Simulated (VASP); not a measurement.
# Si (P6/mmm) in VASP: further runs, part 3 of 3

VASP 6.6.1. Earlier steps stand in the parts before.

### Step 6. Relaxation of cell and atoms, PBE, target pressure 40 GPa, at which the enthalpy is minimised

Contents of INCAR:

```
PREC = Accurate ; ENCUT = 500
EDIFF = 1E-7 ; ISMEAR = -1
SIGMA = 0.1 ; LREAL = False
LASPH = True ; NELM = 120
ALGO = Normal ; ISIF = 3
LWAVE = False ; LCHARG = False
GGA = PE ; IBRION = 2
NSW = 80 ; EDIFFG = -0.03
PSTRESS = 400.0 ; GGA_COMPAT = False
NELMIN = 4
```

Contents of KPOINTS:

```
Automatic mesh
0
Gamma
  12 12 11
```

Contents of POSCAR:

```
Si
1.0
    2.5270000000      0.0000000000      0.0000000000
   -1.2635000000      2.1884461954      0.0000000000
    0.0000000000      0.0000000000      2.3730000000
Si
1
Direct
    0.0000000000      0.0000000000      0.0000000000
```

Potentials or basis: VASP PAW PBE potentials, release 64 (Si).

Started as:

```sh
$ cat potpaw_PBE.64/Si/POTCAR > POTCAR
$ mpirun -np 1 vasp_std > vasp.out
```

OUTCAR:

```text
PREC = Accurate
   ENCUT = 500
   EDIFF = 1E-7
   ISMEAR = -1
   LREAL = False
   LASPH = True
   NELM = 120
   ISIF = 3
   GGA = PE
   IBRION = 2
   NSW = 80
   EDIFFG = -0.03
   PSTRESS = 400.0
   NELMIN = 4

 ion  position               nearest neighbor table
   1  0.000  0.000  0.000-

  LATTYP: Found a hexagonal cell.
 ALAT       =     2.5270000000
 C/A-ratio  =     0.9390581717

  Lattice vectors:

 A1 = (   2.5270000000,   0.0000000000,   0.0000000000)
 A2 = (  -1.2635000000,   2.1884461954,   0.0000000000)
 A3 = (   0.0000000000,   0.0000000000,   2.3730000000)

Analysis of symmetry for initial positions (statically):
=====================================================================
[... 467 lines left out ...]

 Free energy of the ion-electron system (eV)
  ---------------------------------------------------
  ext. energy  EPLUGINS =         0.00000000
  ---------------------------------------------------
  free energy    TOTEN  =        -4.81966321 eV

  energy without entropy =       -4.81150029  energy(sigma->0) =       -4.81558175

 E-fermi :  12.4966     XC(G=0): -11.8911

 val. band max:       12.3669479956   @ k =   0.3333   0.2500   0.4545
 cond. band min:      12.5898817326   @ k =   0.4167   0.1667   0.0000
 fundamental gap:      0.2229337371
 Fermi energy:        12.4966147495

 k-point     1 :       0.0000    0.0000    0.0000
  band No.  band energies     occupation
      1      -3.5684      2.00000
      2      19.8911      0.00000
      3      21.3478      0.00000
      4      25.6222      0.00000
      5      25.6222      0.00000
      6      25.7977      0.00000
[... 199 lines left out ...]
 k-point    24 :       0.3333    0.0000    0.0909
  band No.  band energies     occupation
      1       0.2243      2.00000
      2      10.4850      2.00000
      3      19.0349      0.00000
      4      19.8586      0.00000
      5      23.1154      0.00000
      6      30.6336      0.00000

 [... further k-points ...]
[... 5 lines left out ...]
  --------------------------------------------------------------------------------------
  -------------------------------------------------------------------------------------
  Total        3.0034790      3.0034790      3.0034427      0.0000000      0.0000000      0.0000000
  in kB      400.1165481    400.1165481    400.1117048      0.0000000      0.0000000      0.0000000
  external PRESSURE =       0.1149337 kB  Pullay stress =     400.0000000 kB
[... 20 lines left out ...]
  energy  without entropy=       -4.8115002850  energy(sigma->0) =       -4.81558175

  enthalpy is  TOTEN    =        -1.8170590712 eV   P V=        3.0026041387

 reached required accuracy - stopping structural energy minimisation
```

OSZICAR:

```text
N       E                     dE             d eps       ncg     rms          rms(c)
DAV:   1    -0.138436276994E+01   -0.13844E+01   -0.18340E+03  1458   0.503E+02
DAV:   2    -0.499685260207E+01   -0.36125E+01   -0.32718E+01  1944   0.437E+01
DAV:   3    -0.502928295371E+01   -0.32430E-01   -0.32261E-01  1734   0.435E+00
[... 61 lines left out ...]
   8 F= -.18170177E+01 E0= -.18129215E+01  d E =0.166301E-04
       N       E                     dE             d eps       ncg     rms          rms(c)
DAV:   1    -0.481966836618E+01    0.61433E-02   -0.38102E-04  1590   0.115E-01    0.248E-02
DAV:   2    -0.481966476043E+01    0.36057E-05   -0.29344E-06  1494   0.167E-02    0.145E-02
DAV:   3    -0.481966319785E+01    0.15626E-05   -0.24957E-06  1518   0.943E-03    0.404E-03
DAV:   4    -0.481966320986E+01   -0.12015E-07   -0.14166E-08   828   0.119E-03
   9 F= -.18170591E+01 E0= -.18129776E+01  d E =-.247595E-04
```

CONTCAR:

```text
Si
   1.00000000000000
     2.4383735370689035    0.0000000000000000    0.0000000000000000
    -1.2191867685344517    2.1116934270635035    0.0000000000000000
     0.0000000000000000    0.0000000000000000    2.3357027141639222
  Si
     1
Direct
     0.0000000000000000    0.0000000000000000    0.0000000000000000

  0.00000000E+00  0.00000000E+00  0.00000000E+00
```

It took 50 s on 1 thread of Intel Xeon 8259CL, shared host; peak memory 0.12 GiB.

What came out:

```yaml
Free_energy: -4.8197 eV
Relaxed_volume: 12.03 Å³/atom
Relaxed_cell: a = 2.438 Å, b = 2.438 Å, c = 2.336 Å, α = 90.00°, β = 90.00°, γ = 120.00°
Space_group_after_relaxing_to_0.1_Å: P6/mmm (No. 191)
Energy_change_on_relaxing_the_run_minimises_the_enthalpy: +198.0 meV/atom
Ionic_steps: 9
Pressure_after_relaxing: 40.0 GPa
Band_gap_on_the_k_mesh: zero (bands 2 and 3 overlap by 12.80 eV)
```

The path:
```csv
step,energy change (eV),largest force (eV/Å),pressure (GPa),volume (Å³)
1,0.0000,0.0000,20.50,13.12
2,0.8793,0.0000,92.82,10.31
3,0.1895,0.0000,39.33,12.07
4,0.2005,0.0000,40.30,12.02
5,0.2058,0.0000,40.77,12.00
6,0.2023,0.0000,40.16,12.02
7,0.2028,0.0000,40.43,12.01
8,0.1919,0.0000,39.47,12.05
9,0.1980,0.0000,40.01,12.03
```

Final structure:
```
Si
1.0
     2.43837    0.00000    0.00000
    -1.21919    2.11169    0.00000
     0.00000    0.00000    2.33570
Si
1
Direct
  0.00000 0.00000 0.00000
```

Levels at points of the mesh, in eV from the Fermi level:
```
           k point  band 1  band 2  band 3  band 4  band 5  band 6
(0.00, 0.00, 0.00)  -16.07    7.39    8.85   13.13   13.13   13.30
(0.50, 0.00, 0.00)   -8.15   -8.07    6.43    6.81   15.29   15.87
```

Caveat: the cell is relaxed towards a set pressure, so the run minimises the enthalpy, not the energy.

### Step 7. Summary

| cell | gap on the mesh (eV) | pressure (GPa) |
| --- | --- | --- |
| relaxed | none | 0.2 |
| relaxed to 10 GPa | none | 9.9 |
| relaxed to 20 GPa | none | 20.0 |
| relaxed to 30 GPa | none | 30.1 |
| relaxed to 40 GPa | none | 40.0 |

Alike in all rows: task relaxation of cell and atoms; level PBE; potentials or basis VASP PAW PBE potentials, release 64 (Si); no spin polarisation; k mesh 12 × 12 × 11; cutoff (eV) 500; smearing fermi-dirac 0.1 eV.

Caveats: the cell is relaxed towards a set pressure, so the run minimises the enthalpy, not the energy (at least some runs).

Absolute energies hang on the potentials; compare differences alone.
